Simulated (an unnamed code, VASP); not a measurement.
**Cross-check of P2Ir between VASP and the unnamed code**

One calculation is typed for both programs; each brings its own data sets. How far apart do they land? The cell is taken from a series of runs on this material, whose earlier steps may have relaxed, scaled, displaced or heated it; both programs get it as it stands.

Main program and level: unnamed code; plane waves, with VASP 6.6.1 beside it; HSE06.

### 1. The starting structure

The structure is monoclinic, space group P2_1/c (No. 14). Conventional cell: a = 5.710 Å, b = 5.758 Å, c = 5.821 Å, α = 90.00°, β = 111.48°, γ = 90.00°. Nearest to P lie 1 P at 2.21 Å and 3 Ir at 2.38 to 2.39 Å. Nearest to P lie 1 P at 2.21 Å and 3 Ir at 2.30 to 2.33 Å. Ir has 6 P at 2.30 to 2.39 Å nearest. Farther neighbours are not listed.

Structure file:

```
P Ir
1.0
     5.71017    0.00000   -0.01391
     0.00000    5.75759    0.00000
    -2.11876    0.00000    5.42164
P Ir
8 4
Direct
  0.15771 0.88012 0.87233
  0.84229 0.38012 0.62767
  0.84229 0.11988 0.12767
  0.15771 0.61988 0.37233
  0.33439 0.37582 0.18983
  0.66561 0.87582 0.31017
  0.66561 0.62418 0.81017
  0.33439 0.12418 0.68983
  0.27186 0.49948 0.79281
  0.72814 0.99948 0.70719
  0.72814 0.50052 0.20719
  0.27186 0.00052 0.29281
```

### 2. VASP: single point, HSE06

A single point takes one fixed geometry, so differences don't come from the geometry; what else differs is listed under the comparison.

Lines of VASP's logs that name or quote its potential files are left out.

The run reads the wave functions of an earlier VASP run, which isn't shown here.

File INCAR:

```
SYSTEM = P2Ir
PREC = Accurate
ENCUT = 400
EDIFF = 1E-06
NELM = 100
ISMEAR = 0
SIGMA = 0.01
LREAL = .FALSE.
ALGO = Normal
LHFCALC = .TRUE.
AEXX = 0.25
GGA = PE
HFSCREEN = 0.208
LASPH = .TRUE.
NBANDS = 50
PRECFOCK = Fast
LORBIT = 11
LWAVE = .FALSE.
LCHARG = .FALSE.
KPAR = 8
NCORE = 2
ISIF = 2
```

File POSCAR:

```
P2Ir
1.0
    5.7101684778      0.0000000000     -0.0139070253
    0.0000000000      5.7575909794      0.0000000000
   -2.1187625017      0.0000000000      5.4216409208
P Ir
8 4
Direct
    0.1577099241      0.8801196461      0.8723251935
    0.8422900759      0.3801196461      0.6276748065
    0.8422900759      0.1198803539      0.1276748065
    0.1577099241      0.6198803539      0.3723251935
    0.3343940292      0.3758172049      0.1898300151
    0.6656059708      0.8758172049      0.3101699849
    0.6656059708      0.6241827951      0.8101699849
    0.3343940292      0.1241827951      0.6898300151
    0.2718606781      0.4994844190      0.7928085142
    0.7281393219      0.9994844190      0.7071914858
    0.7281393219      0.5005155810      0.2071914858
    0.2718606781      0.0005155810      0.2928085142
```

File KPOINTS:

```
Automatic mesh
0
Gamma
4 4 4
0 0 0
```

Potentials, in the order of the species: P and Ir (PBE family, release 64).

Started as:

```console
> mpirun -np 16 vasp_std
```

Numbers of over 12 decimals in the logs are rounded to 6 here.

The program printed:

```text
[banner, memory and clock lines left out]
running   16 mpi-ranks, on    1 nodes
 distrk:  each k-point on    2 cores,    8 groups
 distr:  one band on    2 cores,    1 groups

 POSCAR found type information on POSCAR P Ir
 POSCAR found :  2 types and      12 ions
 LDA part: xc-table for (Slater+PW92), standard interpolation
 found WAVECAR, reading the header
 POSCAR, INCAR and KPOINTS ok, starting setup
 FFT: planning ... GRIDC
 FFT: planning ... GRID_SOFT
 FFT: planning ... GRID
 reading WAVECAR
 the WAVECAR file was read successfully
 initial charge from wavefunction
 entering main loop
       N       E                     dE             d eps       ncg     rms          rms(c)
DAV:   1    -0.103214689787E+03   -0.10321E+03   -0.19326E+00  3998   0.785E+00    0.392E+00
DAV:   2    -0.103191276793E+03    0.23413E-01   -0.24321E-01  3994   0.410E+00    0.266E+00
DAV:   3    -0.103198736993E+03   -0.74602E-02   -0.48571E-02  3758   0.901E-01    0.155E+00
DAV:   4    -0.103195453883E+03    0.32831E-02   -0.10119E-02  3734   0.911E-01    0.754E-01
DAV:   5    -0.103195624922E+03   -0.17104E-03   -0.19183E-03  4392   0.237E-01    0.396E-01
DAV:   6    -0.103195437647E+03    0.18728E-03   -0.26885E-04  4312   0.124E-01    0.234E-01
DAV:   7    -0.103195432199E+03    0.54477E-05   -0.11227E-04  3784   0.414E-02    0.122E-01
DAV:   8    -0.103195422862E+03    0.93369E-05   -0.23460E-05  3784   0.435E-02    0.646E-02
DAV:   9    -0.103195422745E+03    0.11680E-06   -0.47115E-06  3282   0.117E-02
   1 F= -.10319542E+03 E0= -.10319542E+03  d E =-.185282E-19
```

Parts of OUTCAR (step 2):

```text
ion  position               nearest neighbor table
   1  0.158  0.880  0.872-   8 2.21   9 2.38  10 2.38  12 2.39
   2  0.842  0.380  0.628-   7 2.21  10 2.38   9 2.38  11 2.39
   3  0.842  0.120  0.128-   6 2.21  11 2.38  12 2.38  10 2.39
   4  0.158  0.620  0.372-   5 2.21  12 2.38  11 2.38   9 2.39
   5  0.334  0.376  0.190-   4 2.21  12 2.30   9 2.32  11 2.33
   6  0.666  0.876  0.310-   3 2.21  11 2.30  10 2.32  12 2.33
   7  0.666  0.624  0.810-   2 2.21  10 2.30  11 2.32   9 2.33
   8  0.334  0.124  0.690-   1 2.21   9 2.30  12 2.32  10 2.33
   9  0.272  0.499  0.793-   8 2.30   5 2.32   7 2.33   1 2.38   2 2.38   4 2.39  11 2.83
  10  0.728  0.999  0.707-   7 2.30   6 2.32   8 2.33   2 2.38   1 2.38   3 2.39  12 2.83
  11  0.728  0.501  0.207-   6 2.30   7 2.32   5 2.33   3 2.38   4 2.38   2 2.39   9 2.83
  12  0.272  0.001  0.293-   5 2.30   8 2.32   6 2.33   4 2.38   3 2.38   1 2.39  10 2.83

  LATTYP: Found a simple monoclinic cell.
 ALAT       =     5.7101854129
 B/A-ratio  =     1.0083019312
 C/A-ratio  =     1.0193960054
 COS(beta)  =    -0.3662570696

 Subroutine GETGRP returns: Found  4 space group operations
 (whereof  2 operations were pure point group operations)

The static configuration has the point symmetry S_2 .
 The point group associated with its full space group is C_2h.

 Found     30 irreducible k-points:

   k-points           NKPTS =     30   k-points in BZ     NKDIM =     64   number of bands    NBANDS=     50

   dimension x,y,z NGX =    40 NGY =   40 NGZ =   40
   dimension x,y,z NGXF=    80 NGYF=   80 NGZF=   80

   ENCUT  =  400.0 eV  29.40 Ry    5.42 a.u.   9.31  9.39  9.49*2*pi/ulx,y,z

   NELECT =      76.0000    total number of electrons

 k-points in reciprocal lattice and weights: Automatic mesh
   0.00000000  0.00000000  0.00000000       0.016
   0.25000000  0.00000000 -0.00000000       0.031
   0.50000000  0.00000000 -0.00000000       0.016
   0.00000000  0.25000000  0.00000000       0.031
   0.25000000  0.25000000 -0.00000000       0.062
   0.50000000  0.25000000 -0.00000000       0.031
   0.00000000  0.50000000  0.00000000       0.016
   0.25000000  0.50000000 -0.00000000       0.031
   0.50000000  0.50000000 -0.00000000       0.016
[...]
0.25000000  0.50000000  0.50000000       0.031
   0.50000000  0.50000000  0.50000000       0.016

  exchange ACFDT corr.  =         0.00000000  see jH, gK, PRB 81, 115126

 average (electrostatic) potential at core
       1 -76.6061       2 -76.6061       3 -76.6061       4 -76.6061       5 -76.7507
       6 -76.7507       7 -76.7507       8 -76.7507       9 -44.9691      10 -44.9691
      11 -44.9691      12 -44.9691

 E-fermi :   8.4573

 k-point     1 :       0.0000    0.0000    0.0000
  band No.  band energies     occupation
    ...
     34       5.9044      2.00000
     35       5.9466      2.00000
     36       6.3135      2.00000
     37       6.7219      2.00000
     38       6.8613      2.00000
     39       9.6703      0.00000
     40      10.6294      0.00000
     41      11.5034      0.00000
     42      11.9446      0.00000
     43      12.3749      0.00000
    ...

 k-point     2 :       0.2500    0.0000   -0.0000
  band No.  band energies     occupation
    ...
     34       6.0761      2.00000
     35       6.4267      2.00000
     36       6.5422      2.00000
     37       7.0755      2.00000
     38       7.3527      2.00000
     39      10.1472      0.00000
     40      10.8307      0.00000
     41      11.4286      0.00000
     42      11.9174      0.00000
     43      12.3315      0.00000
    ...

 k-point     3 :       0.5000    0.0000   -0.0000
  band No.  band energies     occupation
    ...
     34       6.0880      2.00000
     35       6.3827      2.00000
     36       6.6034      2.00000
     37       8.0351      2.00000
     38       8.2814      2.00000
     39      10.5410      0.00000
     40      11.0359      0.00000
     41      11.2465      0.00000
     42      11.5062      0.00000
     43      12.4088      0.00000
    ...

  Total        3.1955600      3.8651705      3.0710919      0.0000000      0.0000000      0.2442374
  in kB       28.7508461     34.7754139     27.6309911      0.0000000      0.0000000      2.1974337
  external PRESSURE =      30.3857504 kB  Pullay stress =       0.0000000 kB

  energy-cutoff  :      400.00
  volume of cell :      178.08
      direct lattice vectors                 reciprocal lattice vectors
     5.710168478  0.000000000 -0.013907025     0.175293022  0.000000000  0.068504035
     0.000000000  5.757590979  0.000000000     0.000000000  0.173683751  0.000000000
    -2.118762502  0.000000000  5.421640921     0.000449643  0.000000000  0.184621723

 POSITION                                       TOTAL-FORCE (eV/Angst)
 -----------------------------------------------------------------------------------
     -0.94770      5.06737      4.72724         0.134672      0.187840     -0.067161
      3.47972      2.18857      3.39131        -0.134672      0.187840      0.067161
      4.53911      0.69022      0.68049        -0.134672     -0.187840      0.067161
      0.11168      3.56902      2.01642         0.134672     -0.187840     -0.067161
      1.50724      2.16380      1.02454        -0.137625      0.175012      0.084829
      3.14355      5.04260      1.67237         0.137625      0.175012     -0.084829
      2.08416      3.59379      4.38319         0.137625     -0.175012     -0.084829
      0.44786      0.71499      3.73536        -0.137625     -0.175012      0.084829
     -0.12740      2.87583      4.29454        -0.008798     -0.012293      0.000877
      2.65943      5.75462      3.82401         0.008798     -0.012293     -0.000877
      3.71881      2.88176      1.11319         0.008798      0.012293     -0.000877
      0.93198      0.00297      1.58372        -0.008798      0.012293      0.000877
 -----------------------------------------------------------------------------------
    total drift:                               -0.000004      0.000001     -0.000002

  FREE ENERGIE OF THE ION-ELECTRON SYSTEM (eV)
  ---------------------------------------------------
  free  energy   TOTEN  =      -103.1954227453 eV

  energy  without entropy=     -103.1954227453  energy(sigma->0) =     -103.19542275

 total charge
# of ion       s       p       d       tot
------------------------------------------
    1        1.023   1.433   0.000   2.456
    2        1.023   1.433   0.000   2.456
    3        1.023   1.433   0.000   2.456
    4        1.023   1.433   0.000   2.456
    5        1.033   1.444   0.000   2.478
    6        1.033   1.444   0.000   2.478
    7        1.033   1.444   0.000   2.478
    8        1.033   1.444   0.000   2.478
    9        0.728   0.952   7.210   8.890
   10        0.728   0.952   7.210   8.890
   11        0.728   0.952   7.210   8.890
   12        0.728   0.952   7.210   8.890
--------------------------------------------------
tot         11.135  15.319  28.841  55.295

[... 3 further parts left out ...]
```

The run ends at a pressure of 3.04 GPa, with forces up to 0.24 eV/Å.

(Continued in part 2 of 2.)

[Lines on the potential files, build, host, timing and source positions are cut from VASP's logs without a mark.]

[Logs are printed without paths, hosts, clocks, repeated set-up lines and the standing remarks that a program may print on its own settings, such as how far it seeks lower states.]

[Hosts, paths, dates, database ids (printed as entryN), source tags and the programs' standing remarks are cut or masked in the printed files.]

[VASP runs that did not converge can be left out without a line of their own.]
